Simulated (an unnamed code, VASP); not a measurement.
# AlP: VASP beside the unnamed code, part 2 of 2

Wanted: the spread between two codes on one cell, functional and k mesh. The cell is taken from a series of runs on this material, whose earlier steps may have relaxed, scaled, displaced or heated it; both programs get it as it stands.

VASP 6.6.1 and the unnamed code.

So far: Set-up; the unnamed code: zone-centre phonons, PBE, pair 1; VASP: zone-centre phonons, PBE, pair 1; Side by side.

## 5. The unnamed code: zone-centre phonons, PBE, pair 2

Level of this step: the unnamed code beside VASP: Kohn-Sham DFT, plane waves, PBE (unnamed code).

Second derivatives magnify differences that forces hide, and they need a tight electronic threshold. The cell compared in this pair holds 41.10 Å³, against 40.87 Å³ for the pair before.

The cell is taken from a series of runs on this material, whose earlier steps may have relaxed, scaled, displaced or heated it; both programs get it as it stands.

input.yaml

```yaml
crystal:
  lattice:
    - [-0.0425551059, 2.7135262871, 2.7917438664]
    - [2.7135262871, -0.0425551059, 2.7917438664]
    - [2.6709711812, 2.6709711812, 0.0]
  atoms:
    - { symbol: Al, position: [0.0022587518, 0.0022587518, -0.0022587518] }
    - { symbol: P, position: [0.7477412482, 0.7477412482, 0.7522587518] }
kpoints:
  mp_grid: { grid: [12, 12, 12] }
hamiltonian:
  xc: pbe
  pseudopotentials: { kind: paw, paw: { folder: soft_1 } }
scf:
  occupations: { method: fixed }
output:
  eigenvalues: true
phonons:
  method: dfpt
```

Started as:

```bash
> dft run input.yaml --threads 4 --pin off --max-ram 10240MiB --backend cpu --events-out ev --progress --plain --runs-dir out
```

Numbers of over 12 decimals in the logs are rounded to 6 here.

What it wrote:

```text
[...]
Crystal: 2 atoms, lattice volume = 41.102 Å³
Basis set: ecut = 420 eV, 821 PW (Γ), exchange–correlation on 54×54×54 points (8 copies of the dense FFT grid, shifted against one another)
Bands: 8, of which v1, the nominal top of the filled ones, is band 4 counted from 1 (3 counted from 0)
Symmetry: 4 space group operations
k-points: 476 of 1728 (irreducible under 2 space group operations, time reversal used)
[...]
SCF converged after 8 iterations
Free energy (F): -1294.430567 eV
[...]
Internal energy: -1294.430567 eV  (E = F + TS)
E sigma→0 (E₀):  -1294.430567 eV
Fermi energy:    5.129521 eV
[...]
--- Band table (eV; the first three rows and the last of 476) ---
[...]
ASR residual: 6.835e-5 → 0.000e0 eV/Å²; symmetrization residual: 5.609e-7 eV/Å²
  ASR residual per site (eV/Å²): 1.72e-5 6.83e-5
  Γ frequencies (cm⁻¹): 0.00 0.00 0.00 428.92 435.31 436.92
[...]
```

The job ended after 12 s (4 threads of Arm Neoverse V2, shared host; peak memory 0.69 GiB).

## 6. VASP: zone-centre phonons, PBE, pair 2

The same cell, functional and mesh now go to VASP, with its own data sets.

INCAR

```
SYSTEM = AlP
PREC = Accurate
ENCUT = 500
EDIFF = 1E-08
NELM = 120
ISMEAR = 0
SIGMA = 0.01
LREAL = .FALSE.
ALGO = Normal
GGA = PE
NBANDS = 10
LORBIT = 11
LWAVE = .FALSE.
LCHARG = .FALSE.
ISIF = 2
IBRION = 8
LASPH = .TRUE.
GGA_COMPAT = .FALSE.
EFERMI = MIDGAP
KPAR = 2
```

POSCAR

```
AlP
1.0
   -0.0425551059      2.7135262871      2.7917438664
    2.7135262871     -0.0425551059      2.7917438664
    2.6709711812      2.6709711812      0.0000000000
Al P
1 1
Direct
    0.0022587518      0.0022587518      0.9977412482
    0.7477412482      0.7477412482      0.7522587518
```

KPOINTS

```
Automatic mesh
0
Gamma
12 12 12
0 0 0
```

Potentials, in the order of the species: Al and P (PBE family, release 64).

Started as:

```bash
> mpirun -np 2 vasp_std
```

What it wrote:

```text
[... set-up lines as in an earlier step ...]
 entering main loop
       N       E                     dE             d eps       ncg     rms          rms(c)
DAV:   1     0.116060721311E+02    0.11606E+02   -0.30293E+03  5640   0.586E+02
DAV:   2    -0.987547963168E+01   -0.21482E+02   -0.20397E+02  7442   0.901E+01
DAV:   3    -0.107045126286E+02   -0.82903E+00   -0.82773E+00  7002   0.180E+01
DAV:   4    -0.107115525080E+02   -0.70399E-02   -0.70391E-02  6868   0.198E+00
[...]
DAV:  13    -0.103626004447E+02   -0.31370E-06   -0.29083E-07  6302   0.332E-03    0.125E-03
DAV:  14    -0.103626004599E+02   -0.15185E-07   -0.27794E-08  6462   0.106E-03    0.552E-04
DAV:  15    -0.103626004589E+02    0.95218E-09   -0.18389E-09  3370   0.302E-04
   1 F= -.10362600E+02 E0= -.10362600E+02  d E =0.000000E+00
 Linear response reoptimize wavefunctions to high precision
DAV:   1    -0.103626004594E+02   -0.52012E-09   -0.23142E-10  4434   0.109E-04
DAV:   2    -0.103626004594E+02   -0.14268E-10   -0.29480E-11  2956   0.386E-05
 Linear response DOF=           4
 Linear response progress:
[...]
RMM:  10    -0.495143079361E-01   -0.11814E-06    0.51349E-09 31427   0.176E-05    0.931E-06
RMM:  11    -0.495143271252E-01   -0.19189E-07    0.55671E-09 29964   0.883E-06    0.254E-06
RMM:  12    -0.495143280915E-01   -0.96629E-09    0.13658E-08 29376   0.348E-06    0.214E-06
 first order change of Fermi-energy   0.88009E-04
 force on displaced ion       2 direction 1 :  -9.880  -0.145   0.000
 Linear response progress:
  Degree of freedom:   4/  4
       N       E                     dE             d eps       ncg     rms          rms(c)
RMM:   1    -0.499636225684E-01   -0.49964E-01    0.45868E-02 13015   0.147E+00
RMM:   2    -0.489451303832E-01    0.10185E-02   -0.10832E-03  8689   0.218E-01    0.116E-01
RMM:   3    -0.492732720597E-01   -0.32814E-03   -0.14968E-04  8955   0.606E-02    0.618E-02
RMM:   4    -0.498166041069E-01   -0.54333E-03   -0.10259E-04  8947   0.474E-02    0.150E-02
[...]
RMM:  11    -0.498377439220E-01    0.20786E-07    0.14828E-08  9490   0.135E-05    0.274E-06
RMM:  12    -0.498377550711E-01   -0.11149E-07   -0.11524E-08  9861   0.387E-06    0.217E-06
RMM:  13    -0.498377558747E-01   -0.80366E-09    0.33069E-09  6407   0.228E-06    0.514E-07
 first order change of Fermi-energy  -0.13597E+01
 force on displaced ion       2 direction 3 :   0.000   0.000 -10.096
 Linear response finished
```

Hardware: 2 MPI ranks of Intel Xeon Platinum 8559C (Emerald Rapids), shared host.

Parts of OUTCAR (step 6):

```text
  Total        0.4858372      0.4858372     -0.0218489      0.5088673      0.0000000      0.0000000
  in kB       18.9380180     18.9380180     -0.8516736     19.8357377      0.0000000      0.0000000
  external PRESSURE =      12.3414541 kB  Pullay stress =       0.0000000 kB

 POSITION                                       TOTAL-FORCE (eV/Angst)
 -----------------------------------------------------------------------------------
      2.67097      2.67097      0.01261        -0.000000      0.000000      0.000514
      4.00646      4.00646      4.17500         0.000000      0.000000     -0.000514
 -----------------------------------------------------------------------------------
    total drift:                               -0.000000     -0.000000     -0.000020

[... 1 part as in an earlier step ...]

[... 1 further part left out ...]
```

## 7. Comparison

Both answers:

```
             quantity  unnamed  VASP  difference
optical mode 1 (cm⁻¹)   428.9  428.4     +0.11 %
optical mode 2 (cm⁻¹)   435.3  434.8     +0.11 %
optical mode 3 (cm⁻¹)   436.9  436.3     +0.13 %
```

Modes are paired by rising frequency, not by their patterns, so a pair may set unlike modes beside each other; they are those without the splitting of longitudinal modes.

## 8. The unnamed code: zone-centre phonons, PBE, pair 3

Second derivatives magnify differences that forces hide, and they need a tight electronic threshold. The cell compared in this pair holds 41.33 Å³, against 41.10 Å³ for the pair before.

The cell is taken from a series of runs on this material, whose earlier steps may have relaxed, scaled, displaced or heated it; both programs get it as it stands.

input.yaml, the sections that differ from step 5:

```yaml
crystal:
  lattice:
    - [-0.0283416295, 2.7268485961, 2.7793537894]
    - [2.7268485961, -0.0283416295, 2.7793537894]
    - [2.6985069666, 2.6985069666, 0.0]
  atoms:
    - { symbol: Al, position: [0.0014916476, 0.0014916476, -0.0014916476] }
    - { symbol: P, position: [0.7485083524, 0.7485083524, 0.7514916476] }
# kpoints, hamiltonian, scf, output, phonons: as in step 5
```

Started as:

```bash
> dft run input.yaml --threads 4 --pin off --max-ram 10240MiB --backend cpu --events-out ev --progress --plain --runs-dir out
```

What it wrote:

```text
[...]
Crystal: 2 atoms, lattice volume = 41.328 Å³
Basis set: ecut = 420 eV, 837 PW (Γ), exchange–correlation on 54×54×54 points (8 copies of the dense FFT grid, shifted against one another)
Bands: 8, of which v1, the nominal top of the filled ones, is band 4 counted from 1 (3 counted from 0)
Symmetry: 4 space group operations
k-points: 476 of 1728 (irreducible under 2 space group operations, time reversal used)
[...]
SCF converged after 8 iterations
Free energy (F): -1294.439169 eV
[...]
Internal energy: -1294.439169 eV  (E = F + TS)
E sigma→0 (E₀):  -1294.439169 eV
Fermi energy:    5.006843 eV
[...]
--- Band table (eV; the first three rows and the last of 476) ---
[...]
ASR residual: 2.037e-5 → 0.000e0 eV/Å²; symmetrization residual: 9.091e-7 eV/Å²
  ASR residual per site (eV/Å²): 4.79e-6 2.04e-5
  Γ frequencies (cm⁻¹): 0.00 0.00 0.00 427.93 432.86 433.35
[...]
```

Run time: 13 s. Hardware: 4 threads of Arm Neoverse V2, shared host; peak memory 0.69 GiB.

## 9. VASP: zone-centre phonons, PBE, pair 3

The same cell, functional and mesh now go to VASP, with its own data sets.

INCAR is that of step 6.

POSCAR

```
AlP
1.0
   -0.0283416295      2.7268485961      2.7793537894
    2.7268485961     -0.0283416295      2.7793537894
    2.6985069666      2.6985069666      0.0000000000
Al P
1 1
Direct
    0.0014916476      0.0014916476      0.9985083524
    0.7485083524      0.7485083524      0.7514916476
```

KPOINTS is that of step 6.

Started as:

```bash
> mpirun -np 2 vasp_std
```

What it wrote:

```text
[... set-up lines as in an earlier step ...]
 entering main loop
       N       E                     dE             d eps       ncg     rms          rms(c)
DAV:   1     0.112938732454E+02    0.11294E+02   -0.29973E+03  5656   0.585E+02
DAV:   2    -0.989304960952E+01   -0.21187E+02   -0.20189E+02  7514   0.903E+01
DAV:   3    -0.107099694872E+02   -0.81692E+00   -0.81556E+00  7022   0.178E+01
DAV:   4    -0.107168217308E+02   -0.68522E-02   -0.68516E-02  7006   0.194E+00
[...]
DAV:  12    -0.103711402053E+02   -0.78792E-06   -0.13916E-06  6262   0.767E-03    0.402E-03
DAV:  13    -0.103711405645E+02   -0.35925E-06   -0.35917E-07  6190   0.349E-03    0.146E-03
DAV:  14    -0.103711405641E+02    0.39392E-09   -0.21108E-08  6682   0.897E-04
   1 F= -.10371141E+02 E0= -.10371141E+02  d E =0.000000E+00
 Linear response reoptimize wavefunctions to high precision
DAV:   1    -0.103711405547E+02    0.94370E-08   -0.24719E-09  6430   0.295E-04
DAV:   2    -0.103711405547E+02    0.00000E+00   -0.35904E-11  3128   0.462E-05
 Linear response DOF=           4
 Linear response progress:
[...]
RMM:  10    -0.495342091055E-01   -0.12207E-06    0.80382E-09 31317   0.177E-05    0.103E-05
RMM:  11    -0.495342284793E-01   -0.19374E-07    0.90670E-09 30093   0.830E-06    0.221E-06
RMM:  12    -0.495342288672E-01   -0.38786E-09    0.18789E-08 29321   0.303E-06    0.192E-06
 first order change of Fermi-energy   0.89652E-04
 force on displaced ion       2 direction 1 :  -9.802  -0.111   0.000
 Linear response progress:
  Degree of freedom:   4/  4
       N       E                     dE             d eps       ncg     rms          rms(c)
RMM:   1    -0.498941379747E-01   -0.49894E-01    0.45406E-02 13033   0.147E+00
RMM:   2    -0.488621043846E-01    0.10320E-02   -0.10813E-03  8690   0.217E-01    0.114E-01
RMM:   3    -0.491853837430E-01   -0.32328E-03   -0.14357E-04  8949   0.596E-02    0.612E-02
RMM:   4    -0.497222994542E-01   -0.53692E-03   -0.98904E-05  8941   0.467E-02    0.148E-02
[...]
RMM:   9    -0.497410772935E-01    0.19243E-06   -0.36616E-10  9312   0.115E-04    0.642E-05
RMM:  10    -0.497411952414E-01   -0.11795E-06   -0.23462E-09  9988   0.165E-05    0.213E-05
RMM:  11    -0.497411873507E-01    0.78907E-08    0.83848E-09  9483   0.110E-05    0.288E-06
 first order change of Fermi-energy  -0.13641E+01
 force on displaced ion       2 direction 3 :   0.000   0.000  -9.932
 Linear response finished
```

Parts of OUTCAR (step 9):

```text
  Total        0.3123360      0.3123360     -0.0215484      0.3350356      0.0000000      0.0000000
  in kB       12.1083126     12.1083126     -0.8353669     12.9883085      0.0000000      0.0000000
  external PRESSURE =       7.7937528 kB  Pullay stress =       0.0000000 kB

 POSITION                                       TOTAL-FORCE (eV/Angst)
 -----------------------------------------------------------------------------------
      2.69851      2.69851      0.00829        -0.000000     -0.000000      0.000677
      4.04776      4.04776      4.16074         0.000000      0.000000     -0.000677
 -----------------------------------------------------------------------------------
    total drift:                               -0.000000     -0.000000      0.000004

[... 1 part as in an earlier step ...]

[... 1 further part left out ...]
```

## 10. Differences

Compared:

```
             quantity  unnamed  VASP  difference
optical mode 1 (cm⁻¹)   427.9  427.5     +0.11 %
optical mode 2 (cm⁻¹)   432.9  432.4     +0.11 %
optical mode 3 (cm⁻¹)   433.4  432.8     +0.13 %
```

Modes are paired by rising frequency, not by their patterns, so a pair may set unlike modes beside each other; they are those without the splitting of longitudinal modes.

## 11. Results

* r.m.s. difference of the optical zone-centre modes, each program's sorted by frequency (zone-centre phonons, PBE, pair 1): 0.52 cm⁻¹
* r.m.s. difference of the optical zone-centre modes, each program's sorted by frequency (zone-centre phonons, PBE, pair 2): 0.52 cm⁻¹
* r.m.s. difference of the optical zone-centre modes, each program's sorted by frequency (zone-centre phonons, PBE, pair 3): 0.51 cm⁻¹

What this shows: The r.m.s. difference of the optical zone-centre modes, each program's sorted by frequency is 0.52 cm⁻¹ (zone-centre phonons, PBE, pair 1). Such differences can come from data sets, numerical settings and the points named under the comparisons, not from the functional's error against experiment.

[Lines on the potential files, build, host, timing and source positions are cut from VASP's logs without a mark.]

[Logs are printed without paths, hosts, clocks, repeated set-up lines and the standing remarks that a program may print on its own settings, such as how far it seeks lower states.]

[Hosts, paths, dates, database ids (printed as entryN), source tags and the programs' standing remarks are cut or masked in the printed files.]

[VASP runs that did not converge can be left out without a line of their own.]
